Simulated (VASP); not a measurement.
# Al3Ga (Pm-3m) in VASP: single point with r2SCAN

Aim: the single point of Al3Ga with r2SCAN.

Program: VASP 6.6.1. These are calculated values, not measurements. Logs are shortened: lines on timing, memory, paths and dates and some standing lists are left out, and cuts for length are marked.

**1. The cell of the first run**

It takes space group Pm-3m (No. 221, cubic). The conventional cell has a = 4.003 Å, b = 4.003 Å, c = 4.003 Å, α = 90.00°, β = 90.00°, γ = 90.00°. Al (site symmetry 4/mmm) has 8 Al at 2.83 Å and 4 Ga at 2.83 Å within 3.7 Å. Ga (site symmetry m-3m) has 12 Al at 2.83 Å within 3.7 Å.

**2. Single point, r2SCAN**

Input file POSCAR:

```
Al3Ga
1.0
    4.0027918700      0.0000000000      0.0000000000
    0.0000000000      4.0027918700      0.0000000000
    0.0000000000      0.0000000000      4.0027918700
Al Ga
3 1
Direct
    0.5000000000      0.5000000000      0.0000000000
    0.0000000000      0.5000000000      0.5000000000
    0.5000000000      0.0000000000      0.5000000000
    0.0000000000      0.0000000000      0.0000000000
```

Input file INCAR.step1:

```
SYSTEM = Al3Ga
PREC = Accurate
ENCUT = 550
ISMEAR = 0
SIGMA = 0.1
LREAL = .FALSE.
LASPH = .TRUE.
NELM = 120
NBANDS = 19
GGA = PE
ALGO = Normal
EDIFF = 1E-5
LWAVE = .TRUE.
LCHARG = .FALSE.
GGA_COMPAT = .FALSE.
```

Input file INCAR.step2:

```
SYSTEM = Al3Ga
PREC = Accurate
ENCUT = 550
EDIFF = 1E-6
ISMEAR = 0
SIGMA = 0.1
LREAL = .FALSE.
LASPH = .TRUE.
NELM = 120
ALGO = Normal
ISIF = 2
LWAVE = .FALSE.
LCHARG = .TRUE.
METAGGA = R2SCAN
LMIXTAU = .TRUE.
LELF = .TRUE.
LVHAR = .TRUE.
NBANDS = 19
ISTART = 1
GGA_COMPAT = .FALSE.
```

Input file KPOINTS:

```
Automatic mesh
0
G
  4 4 4
  0 0 0
```

Potentials or basis: VASP PAW PBE potentials, release 64 (Al, Ga_d).

The run is started by

```
> cat potpaw_PBE.64/Al/POTCAR potpaw_PBE.64/Ga_d/POTCAR > POTCAR
> cp INCAR.step1 INCAR
> mpirun -np 1 vasp_std > vasp.out
> cp INCAR.step2 INCAR
> mpirun -np 1 vasp_std > vasp.out
```

OUTCAR:

```text
SYSTEM = Al3Ga
   PREC = Accurate
   ENCUT = 550
   EDIFF = 1E-6
   ISMEAR = 0
   LREAL = .FALSE.
   LASPH = .TRUE.
   NELM = 120
   ISIF = 2
   METAGGA = R2SCAN
   ISTART = 1

 ion  position               nearest neighbor table
   1  0.500  0.500  0.000-   2 2.83   3 2.83   4 2.83   2 2.83   3 2.83   3 2.83   4 2.83   3 2.83
                             2 2.83   4 2.83   2 2.83   4 2.83
   2  0.000  0.500  0.500-   1 2.83   3 2.83   4 2.83   1 2.83   4 2.83   3 2.83   4 2.83   4 2.83
                             1 2.83   3 2.83   1 2.83   3 2.83
   3  0.500  0.000  0.500-   1 2.83   2 2.83   4 2.83   1 2.83   4 2.83   1 2.83   2 2.83   1 2.83
                             2 2.83   4 2.83   4 2.83   2 2.83
   4  0.000  0.000  0.000-   1 2.83   2 2.83   3 2.83   2 2.83   3 2.83   1 2.83   2 2.83   2 2.83
                             1 2.83   3 2.83   3 2.83   1 2.83

  LATTYP: Found a simple cubic cell.
 ALAT       =     4.0027918700

  Lattice vectors:

 A1 = (   4.0027918700,   0.0000000000,   0.0000000000)
 A2 = (   0.0000000000,   4.0027918700,   0.0000000000)
 A3 = (   0.0000000000,   0.0000000000,   4.0027918700)

Analysis of symmetry for initial positions (statically):
=====================================================================
 Subroutine PRICEL returns:
 Original cell was already a primitive cell.

 Routine SETGRP: Setting up the symmetry group for a
 simple cubic supercell.

 Subroutine GETGRP returns: Found 48 space group operations
 (whereof 48 operations were pure point group operations)
 out of a pool of 48 trial point group operations.

The static configuration has the point symmetry O_h .

Analysis of symmetry for dynamics (positions and initial velocities):
=====================================================================
 Subroutine PRICEL returns:
 Original cell was already a primitive cell.

 Routine SETGRP: Setting up the symmetry group for a
 simple cubic supercell.

 Subroutine GETGRP returns: Found 48 space group operations
 (whereof 48 operations were pure point group operations)
 out of a pool of 48 trial point group operations.

The dynamic configuration has the point symmetry O_h .

 Subroutine INISYM returns: Found 48 space group operations
 (whereof 48 operations are pure point group operations),
 and found     1 'primitive' translations

----------------------------------------------------------------------------------------

                                     Primitive cell

  volume of cell :      64.1341

  direct lattice vectors                    reciprocal lattice vectors
     4.002791870  0.000000000  0.000000000     0.249825630  0.000000000  0.000000000
     0.000000000  4.002791870  0.000000000     0.000000000  0.249825630  0.000000000
     0.000000000  0.000000000  4.002791870     0.000000000  0.000000000  0.249825630

  length of vectors
     4.002791870  4.002791870  4.002791870     0.249825630  0.249825630  0.249825630

  position of ions in fractional coordinates (direct lattice)
     0.500000000  0.500000000  0.000000000
     0.000000000  0.500000000  0.500000000
     0.500000000  0.000000000  0.500000000
     0.000000000  0.000000000  0.000000000

  ion indices of the primitive-cell ions
   primitive index   ion index
                 1           1
                 2           2
                 3           3
                 4           4

----------------------------------------------------------------------------------------

 KPOINTS: Automatic mesh

Automatic generation of k-mesh.
 Grid dimensions read from file:
 generate k-points for:    4    4    4

 Generating k-lattice:

  Cartesian coordinates                     Fractional coordinates (reciprocal lattice)
     0.062456407  0.000000000  0.000000000     0.250000000  0.000000000  0.000000000
     0.000000000  0.062456407  0.000000000     0.000000000  0.250000000  0.000000000
     0.000000000  0.000000000  0.062456407     0.000000000  0.000000000  0.250000000

  Length of vectors
     0.062456407  0.062456407  0.062456407

  Shift w.r.t. Gamma in fractional coordinates (k-lattice)
     0.000000000  0.000000000  0.000000000

 Subroutine IBZKPT returns following result:
 ===========================================

 Found     10 irreducible k-points:

 Following reciprocal coordinates:
            Coordinates               Weight
  0.000000  0.000000  0.000000      1.000000
  0.250000  0.000000  0.000000      6.000000
  0.500000  0.000000  0.000000      3.000000
  0.250000  0.250000  0.000000     12.000000
  0.500000  0.250000  0.000000     12.000000
  0.500000  0.500000  0.000000      3.000000
  0.250000  0.250000  0.250000      8.000000
  0.500000  0.250000  0.250000     12.000000
  0.500000  0.500000  0.250000      6.000000
  0.500000  0.500000  0.500000      1.000000
   k-points           NKPTS =     10   k-points in BZ     NKDIM =     10   number of bands    NBANDS=     19
   number of dos      NEDOS =    301   number of ions     NIONS =      4
   total plane-waves  NPLWV =  32768
   dimension x,y,z NGX =    32 NGY =   32 NGZ =   32
   dimension x,y,z NGXF=    64 NGYF=   64 NGZF=   64
   ions per type =               3   1
   NGX,Y,Z   is equivalent  to a cutoff of  13.29, 13.29, 13.29 a.u.
   NGXF,Y,Z  is equivalent  to a cutoff of  26.58, 26.58, 26.58 a.u.
 SYSTEM =  Al3Ga
   PREC   = accura    normal or accurate (medium, high low for compatibility)
   ISTART =      1    job   : 0-new  1-cont  2-samecut
   ICHARG =      0    charge: 1-file 2-atom 10-const
   ISPIN  =      1    spin polarized calculation?
   LNONCOLLINEAR =      F non collinear calculations
   LSORBIT =      F    spin-orbit coupling
   LASPH  =      T    aspherical Exc in radial PAW
   ENCUT  =  550.0 eV  40.42 Ry    6.36 a.u.   7.65  7.65  7.65*2*pi/ulx,y,z
   NELM   =    120;   NELMIN=  2; NELMDL=  0     # of ELM steps
   EDIFF  = 0.1E-05   stopping-criterion for ELM
   LREAL  =      F    real-space projection
   EDIFFG = 0.1E-04   stopping-criterion for IOM
   NSW    =      0    number of steps for IOM
   IBRION =     -1    ionic relax: 0-MD 1-quasi-New 2-CG
   NFREE  =      0    steps in history (QN), initial steepest desc. (CG)
   ISIF   =      2    stress and relaxation
   ISYM   =      2    0-nonsym 1-usesym 2-fastsym
   POTIM  = 0.5000    time-step for ionic-motion
   TEBEG  =    0.0;   TEEND  =   0.0 temperature during run
   PSTRESS=    0.0 pullay stress
   NELECT =      22.0000    total number of electrons
   NUPDOWN=      -1.0000    fix difference up-down
   EMIN   =  10.00;   EMAX   =-10.00  energy-range for DOS
   EFERMI =   0.00;   METHOD = LEGACY
   ISMEAR =     0;   SIGMA  =   0.10  broadening in eV -4-tet -1-fermi 0-gaus
   EFERMI_NEDOS =   21; number of points for ismear=-14 and -15
   IALGO  =     38    algorithm
   IMIX   =      4    mixing-type and parameters
     AMIX     =   0.40;   BMIX     =  1.00
     AMIX_MAG =   1.60;   BMIX_MAG =  1.00
  volume/ion in A,a.u.               =      16.03       108.20
  Fermi-wavevector in a.u.,A,eV,Ry     =   1.146004  2.165633 17.868867  1.313325
  Thomas-Fermi vector in A             =   2.282690
   LORBIT       =      0    0 simple, 1 ext, 2 COOP (PROOUT), +10 PAW based schemes
   METAGGA = R2SCAN    functional components
   LHFCALC =     F    Hartree Fock is set to
   AEXX    =    0.0000 exact exchange contribution
   IVDW    =     0    specifies the selected vdW correction
   LEPSILON=     F    determine dielectric tensor
   LRPA    =     F    only Hartree local field effects (RPA)
 non-spin polarized calculation
 Gauss-broadening in eV      SIGMA  =   0.10
  energy-cutoff  :      550.00
  volume of cell :       64.13
 maximum number of plane-waves:      1924
 NGX is ok and might be reduce to    32
   NGX = 15   NGY = 15   NGZ = 15

 number of electron      22.0000005 magnetization

 Free energy of the ion-electron system (eV)
  ---------------------------------------------------
  ext. energy  EPLUGINS =         0.00000000
  ---------------------------------------------------
  free energy    TOTEN  =       -31.36272747 eV

  energy without entropy =      -31.34739563  energy(sigma->0) =      -31.35506155

 E-fermi :   7.6445     XC(G=0): -11.5712

 val. band max:        7.6053096417   @ k =   0.2500   0.2500   0.0000
 cond. band min:       7.8761693007   @ k =   0.5000   0.2500   0.0000
 fundamental gap:      0.2708596591
 Fermi energy:         7.6445251730

 k-point     1 :       0.0000    0.0000    0.0000
  band No.  band energies     occupation
      1      -7.4153      2.00000
      2      -7.4153      2.00000
      3      -7.3881      2.00000
      4      -7.3881      2.00000
      5      -7.3881      2.00000
      6      -4.3266      2.00000
[... 11 lines left out ...]
     18      14.1815      0.00000
     19      14.2467      0.00000

 k-point     2 :       0.2500    0.0000    0.0000
  band No.  band energies     occupation
      1      -7.4131      2.00000
      2      -7.3987      2.00000
      3      -7.3956      2.00000
      4      -7.3956      2.00000
      5      -7.3873      2.00000
      6      -3.7100      2.00000
[... 11 lines left out ...]
     18      14.6355      0.00000
     19      14.7891      0.00000

 k-point     3 :       0.5000    0.0000    0.0000
  band No.  band energies     occupation
      1      -7.4109      2.00000
      2      -7.4031      2.00000
      3      -7.4031      2.00000
      4      -7.3864      2.00000
      5      -7.3827      2.00000
      6      -2.0690      2.00000
[... 11 lines left out ...]
     18      16.0711      0.00000
     19      16.5960      0.00000

 k-point     4 :       0.2500    0.2500    0.0000
  band No.  band energies     occupation
      1      -7.4077      2.00000
      2      -7.4039      2.00000
      3      -7.3948      2.00000
      4      -7.3943      2.00000
      5      -7.3873      2.00000
      6      -3.0942      2.00000
[... 11 lines left out ...]
     18      15.2085      0.00000
     19      15.2808      0.00000

 k-point     5 :       0.5000    0.2500    0.0000
  band No.  band energies     occupation
      1      -7.4182      2.00000
      2      -7.4018      2.00000
      3      -7.4010      2.00000
      4      -7.3935      2.00000
      5      -7.3716      2.00000
      6      -1.4738      2.00000
[... 11 lines left out ...]
     18      13.7292      0.00000
     19      14.0752      0.00000

 k-point     6 :       0.5000    0.5000    0.0000
  band No.  band energies     occupation
      1      -7.4328      2.00000
      2      -7.4005      2.00000
      3      -7.4005      2.00000
      4      -7.3955      2.00000
      5      -7.3565      2.00000
      6      -0.0031      2.00000
[... 11 lines left out ...]
     18      18.1834      0.00000
     19      18.1850      0.00000

 k-point     7 :       0.2500    0.2500    0.2500
  band No.  band energies     occupation
      1      -7.4071      2.00000
      2      -7.4046      2.00000
      3      -7.4046      2.00000
      4      -7.3857      2.00000
      5      -7.3857      2.00000
      6      -2.4801      2.00000
[... 11 lines left out ...]
     18      15.7879      0.00000
     19      15.7879      0.00000

 k-point     8 :       0.5000    0.2500    0.2500
  band No.  band energies     occupation
      1      -7.4172      2.00000
      2      -7.4143      2.00000
      3      -7.4036      2.00000
      4      -7.3844      2.00000
      5      -7.3675      2.00000
      6      -0.8775      2.00000
[... 11 lines left out ...]
     18      17.2894      0.00000
     19      17.6113      0.00000

 k-point     9 :       0.5000    0.5000    0.2500
  band No.  band energies     occupation
      1      -7.4294      2.00000
      2      -7.4133      2.00000
      3      -7.4133      2.00000
      4      -7.3757      2.00000
      5      -7.3562      2.00000
      6       0.5771      2.00000
[... 11 lines left out ...]
     18      18.7880      0.00000
     19      18.8140      0.00000

 k-point    10 :       0.5000    0.5000    0.5000
  band No.  band energies     occupation
      1      -7.4260      2.00000
      2      -7.4260      2.00000
      3      -7.4260      2.00000
      4      -7.3560      2.00000
      5      -7.3560      2.00000
      6       1.9776      2.00000
[... 11 lines left out ...]
     18      20.2902      0.00000
     19      20.2902      0.00000

------------------------ aborting loop because EDIFF is reached ----------------------------------------

  FORCE on cell =-STRESS in cart. coord.  units (eV):
  Direction    XX          YY          ZZ          XY          YZ          ZX
  --------------------------------------------------------------------------------------
  -------------------------------------------------------------------------------------
  Total        0.2151023      0.2151023      0.2151023      0.0000000      0.0000000     -0.0000000
  in kB        5.3736159      5.3736159      5.3736159      0.0000000      0.0000000     -0.0000000
  external PRESSURE =       5.3736159 kB  Pullay stress =       0.0000000 kB

 VOLUME and BASIS-vectors are now :
 -----------------------------------------------------------------------------
  energy-cutoff  :      550.00
  volume of cell :       64.13
      direct lattice vectors                 reciprocal lattice vectors
     4.002791870  0.000000000  0.000000000     0.249825630  0.000000000  0.000000000
     0.000000000  4.002791870  0.000000000     0.000000000  0.249825630  0.000000000
     0.000000000  0.000000000  4.002791870     0.000000000  0.000000000  0.249825630

 POSITION                                       TOTAL-FORCE (eV/Angst)
 -----------------------------------------------------------------------------------
      2.00140      2.00140      0.00000         0.000000      0.000000      0.000000
      0.00000      2.00140      2.00140         0.000000      0.000000      0.000000
      2.00140      0.00000      2.00140         0.000000      0.000000      0.000000
      0.00000      0.00000      0.00000         0.000000      0.000000      0.000000
 -----------------------------------------------------------------------------------
    total drift:                               -0.000000      0.000000      0.000000

  FREE ENERGIE OF THE ION-ELECTRON SYSTEM (eV)
  ---------------------------------------------------
  free  energy   TOTEN  =       -31.3627274705 eV

  energy  without entropy=      -31.3473956255  energy(sigma->0) =      -31.35506155
```

Run time: 70 s. Hardware: 1 thread of AMD EPYC 7R13, shared host; peak memory 0.18 GiB.

Results:

```
Free energy            : -31.3627 eV
Pressure               : 0.5 GPa
Band gap on the k mesh : zero (bands 11 and 12 overlap by 5.52 eV)
```

Caveat: the k points lie up to 0.39 Å⁻¹ apart, too coarse for converged energies and pressures of a metal; the PAW data sets were made with another functional, which shifts forces and pressure a little.

The gap in the log of VASP goes by the Fermi energy; the results here count the filled bands.